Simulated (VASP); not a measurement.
# CaF2 (Fm-3m): a series in a change of volume

Wanted: the response of CaF2 to a change of volume, as a table, with a fit that predicts a row left out.

Program: VASP 6.6.1. Level of theory: LDA; plane waves and PAW (Ca_sv, F), in the first sound run; inputs show where later runs differ. Results are calculated unless marked as measured.

## (1) The structure

It takes space group Fm-3m (No. 225, cubic). Conventional cell: a = 5.463 Å, b = 5.463 Å, c = 5.463 Å, α = 90.00°, β = 90.00°, γ = 90.00°. Ca has 8 F at 2.37 Å nearest. Nearest to F lie 4 Ca at 2.37 Å. Farther neighbours and most contacts between anions are not listed.

Coordinates:

```cif
data_structure
_symmetry_space_group_name_H-M 'P 1'
_symmetry_Int_Tables_number 1
_cell_length_a 3.8626
_cell_length_b 3.8626
_cell_length_c 3.8626
_cell_angle_alpha 60.000
_cell_angle_beta 60.000
_cell_angle_gamma 60.000
_cell_volume 40.75
loop_
_atom_site_label
_atom_site_type_symbol
_atom_site_fract_x
_atom_site_fract_y
_atom_site_fract_z
_atom_site_occupancy
Ca1 Ca 0.00000 0.00000 0.00000 1
F2 F 0.25000 0.25000 0.25000 1
F3 F 0.75000 0.75000 0.75000 1
```

## (2) Relax the crystal, LDA

The series starts from the cell that this level prefers, so that zero strain is near zero stress.

This step took 2 runs in a row; the last is shown.

Level: LDA; plane waves and PAW (Ca_sv, F).

File INCAR:

```
SYSTEM = CaF2
PREC = Accurate
ENCUT = 600
EDIFF = 1E-07
NELM = 120
ISMEAR = 0
SIGMA = 0.02
LREAL = .FALSE.
ALGO = Normal
GGA = CA
NBANDS = 18
LASPH = .TRUE.
LORBIT = 11
LWAVE = .FALSE.
LCHARG = .FALSE.
KPAR = 16
IBRION = 2
NSW = 40
ISIF = 3
EDIFFG = -0.005
POTIM = 0.4
```

File POSCAR:

```
CaF2
1.0
    0.0000000000      2.6664375627      2.6664375627
    2.6664375627      0.0000000000      2.6664375627
    2.6664375627      2.6664375627      0.0000000000
Ca F
1 2
Direct
    0.0000000000      0.0000000000      0.0000000000
    0.2500000000      0.2500000000      0.2500000000
    0.7500000000      0.7500000000      0.7500000000
```

File KPOINTS:

```
Automatic mesh
0
Gamma
10 10 10
0 0 0
```

Potentials, in the order of the species: Ca_sv and F (LDA family, release 64).

On the command line:

```console
$ mpirun -np 16 vasp_std
```

The program printed:

```text
[banner, memory and clock lines left out]
running   16 mpi-ranks, on    1 nodes
[...]
|                                                                             |
|           W    W    AA    RRRRR   N    N  II  N    N   GGGG   !!!           |
|           W    W   A  A   R    R  NN   N  II  NN   N  G    G  !!!           |
|           W    W  A    A  R    R  N N  N  II  N N  N  G       !!!           |
|           W WW W  AAAAAA  RRRRR   N  N N  II  N  N N  G  GGG   !            |
|           WW  WW  A    A  R   R   N   NN  II  N   NN  G    G                |
|           W    W  A    A  R    R  N    N  II  N    N   GGGG   !!!           |
|                                                                             |
|     For optimal performance we recommend to set                             |
|       NCORE = 2 up to number-of-cores-per-socket                            |
|     NCORE specifies how many cores store one orbital (NPAR=cpu/NCORE).      |
|     This setting can greatly improve the performance of VASP for DFT.       |
[...]
DAV:   4    -0.202863512682E+02   -0.40355E+00   -0.40312E+00  2802   0.130E+01
[...]
DAV:  12    -0.190117626266E+02    0.67946E-06   -0.79844E-06  2700   0.267E-02    0.326E-03
DAV:  13    -0.190117627428E+02   -0.11626E-06   -0.13429E-06  1878   0.111E-02    0.235E-03
DAV:  14    -0.190117626547E+02    0.88109E-07   -0.48218E-07  1746   0.507E-03
   1 F= -.19011763E+02 E0= -.19011763E+02  d E =-.190118E+02
[...]
N       E                     dE             d eps       ncg     rms          rms(c)
DAV:   1    -0.190118478154E+02   -0.85073E-04   -0.17725E-03  1948   0.402E-01    0.684E-02
DAV:   2    -0.190117758331E+02    0.71982E-04   -0.32348E-04  1838   0.140E-01    0.176E-02
DAV:   3    -0.190117685986E+02    0.72345E-05   -0.14495E-05  2366   0.453E-02    0.731E-03
DAV:   4    -0.190117676194E+02    0.97924E-06   -0.75823E-06  2626   0.203E-02    0.263E-03
DAV:   5    -0.190117676395E+02   -0.20136E-07   -0.10515E-07  1516   0.315E-03
   2 F= -.19011768E+02 E0= -.19011768E+02  d E =-.498479E-05
 trial-energy change:   -0.000005  1 .order   -0.000006   -0.000009   -0.000002
 step:   1.3127(harm=  1.3127)  dis= 0.00000  next Energy=   -19.011769 (dE=-0.606E-05)
 reached required accuracy - stopping structural energy minimisation
```

It took 7 s on 16 MPI ranks of Intel Xeon 6975P-C (Granite Rapids), shared host; peak memory 3.1 GiB; 72 s of CPU time.

The logs omit lines about the potential files and the build; timing stands in the text.

OUTCAR, selected parts (step 2):

```text
  Total        0.0036837      0.0036837      0.0036837     -0.0000000     -0.0000000      0.0000000
  in kB        0.1555651      0.1555651      0.1555651     -0.0000000     -0.0000000      0.0000000
  external PRESSURE =       0.1555651 kB  Pullay stress =       0.0000000 kB

 POSITION                                       TOTAL-FORCE (eV/Angst)
 -----------------------------------------------------------------------------------
      5.33394      2.66697      2.66697        -0.000000      0.000000     -0.000000
      1.33348      1.33348      1.33348        -0.000000     -0.000000     -0.000000
      4.00045      4.00045      4.00045         0.000000      0.000000      0.000000
 -----------------------------------------------------------------------------------
    total drift:                                0.000000     -0.000000      0.000000

  FREE ENERGIE OF THE ION-ELECTRON SYSTEM (eV)
  ---------------------------------------------------
  free  energy   TOTEN  =       -19.0117676395 eV

  energy  without entropy=      -19.0117676395  energy(sigma->0) =      -19.01176764

 reached required accuracy - stopping structural energy minimisation

[... 3 further parts left out ...]
[key lines of the parts left out:]
E-fermi :  -0.8345
```

Numbers from this step:

* energy(sigma→0) of the program: -19.0118 eV
* stress, compression positive: xx, yy, zz 0.02, 0.02, 0.02 GPa
* volume: 37.939 Å³
* ionic steps: 2

## (3) Relax at fixed volume, LDA

One member in full: the volume is scaled by 1.06, and shape and atoms relax at that volume.

Level: LDA; plane waves and PAW (Ca_sv, F).

Changes to INCAR since step 2:

```diff
@@ -15,7 +15,7 @@
 LCHARG = .FALSE.
-KPAR = 16
+KPAR = 4
 IBRION = 2
 NSW = 40
-ISIF = 3
-EDIFFG = -0.005
+ISIF = 4
+EDIFFG = -0.004
 POTIM = 0.4
```

File POSCAR:

```
CaF2
1.0
    0.0000000000      2.7192748486      2.7192748486
    2.7192748486      0.0000000000      2.7192748486
    2.7192748486      2.7192748486      0.0000000000
Ca F
1 2
Direct
    0.0000000000      0.0000000000      0.0000000000
    0.2500000000      0.2500000000      0.2500000000
    0.7500000000      0.7500000000      0.7500000000
```

KPOINTS is that of step 2.

On the command line:

```console
$ mpirun -np 4 vasp_std
```

The program printed:

```text
[banner, memory and clock lines left out]
running    4 mpi-ranks, on    1 nodes
[...]
LDA part: xc-table for (Slater(with rela. corr.)+CA(PZ))
 , standard interpolation
 POSCAR, INCAR and KPOINTS ok, starting setup
[...]
entering main loop
       N       E                     dE             d eps       ncg     rms          rms(c)
DAV:   1     0.229474453187E+03    0.22947E+03   -0.14800E+04  1692   0.151E+03
DAV:   2    -0.827665642125E+01   -0.23775E+03   -0.23153E+03  2060   0.382E+02
DAV:   3    -0.198341576962E+02   -0.11558E+02   -0.11522E+02  1894   0.891E+01
DAV:   4    -0.202534469555E+02   -0.41929E+00   -0.41887E+00  2834   0.130E+01
[...]
DAV:  13    -0.189792498293E+02   -0.54678E-07   -0.15520E-06  1844   0.117E-02    0.265E-03
DAV:  14    -0.189792497107E+02    0.11860E-06   -0.62826E-07  1768   0.581E-03    0.186E-04
DAV:  15    -0.189792497123E+02   -0.15639E-08   -0.11440E-08   896   0.121E-03
   1 F= -.18979250E+02 E0= -.18979250E+02  d E =-.189792E+02
[...]
reached required accuracy - stopping structural energy minimisation
```

It took 5.6 s on 4 MPI ranks; peak memory 0.68 GiB; 18 s of CPU time.

From OUTCAR (step 3):

```text
  Total       -1.3113222     -1.3113222     -1.3113222      0.0000000     -0.0000000      0.0000000
  in kB      -52.2433108    -52.2433108    -52.2433108      0.0000000     -0.0000000      0.0000000
  external PRESSURE =     -52.2433108 kB  Pullay stress =       0.0000000 kB

 POSITION                                       TOTAL-FORCE (eV/Angst)
 -----------------------------------------------------------------------------------
      0.00000      0.00000      0.00000         0.000000      0.000000      0.000000
      1.35964      1.35964      1.35964         0.000000      0.000000      0.000000
      4.07891      4.07891      4.07891        -0.000000     -0.000000     -0.000000
 -----------------------------------------------------------------------------------
    total drift:                                0.000000     -0.000000      0.000000

  FREE ENERGIE OF THE ION-ELECTRON SYSTEM (eV)
  ---------------------------------------------------
  free  energy   TOTEN  =       -18.9792497123 eV

  energy  without entropy=      -18.9792497123  energy(sigma->0) =      -18.97924971

[... 2 parts as in an earlier step ...]

[... 2 further parts left out ...]
[key lines of the parts left out:]
E-fermi :  -1.2064
```

This run gave:

```
energy(sigma→0) of the program : -18.9792 eV
stress, compression positive   : xx, yy, zz -5.22, -5.22, -5.22 GPa
ionic steps                    : 1
```

(Part 1 of 3 ends here.)

[Lines on the potential files, build, host, timing and source positions are cut from VASP's logs without a mark.]

[Logs are printed without paths, hosts, clocks, repeated set-up lines and the standing remarks that a program may print on its own settings, such as how far it seeks lower states.]

[Hosts, paths, dates, database ids (printed as entryN), source tags and the programs' standing remarks are cut or masked in the printed files.]

[In band tables of VASP the shares of atoms and orbitals are scaled to a sum of 1 inside the atoms' spheres.]
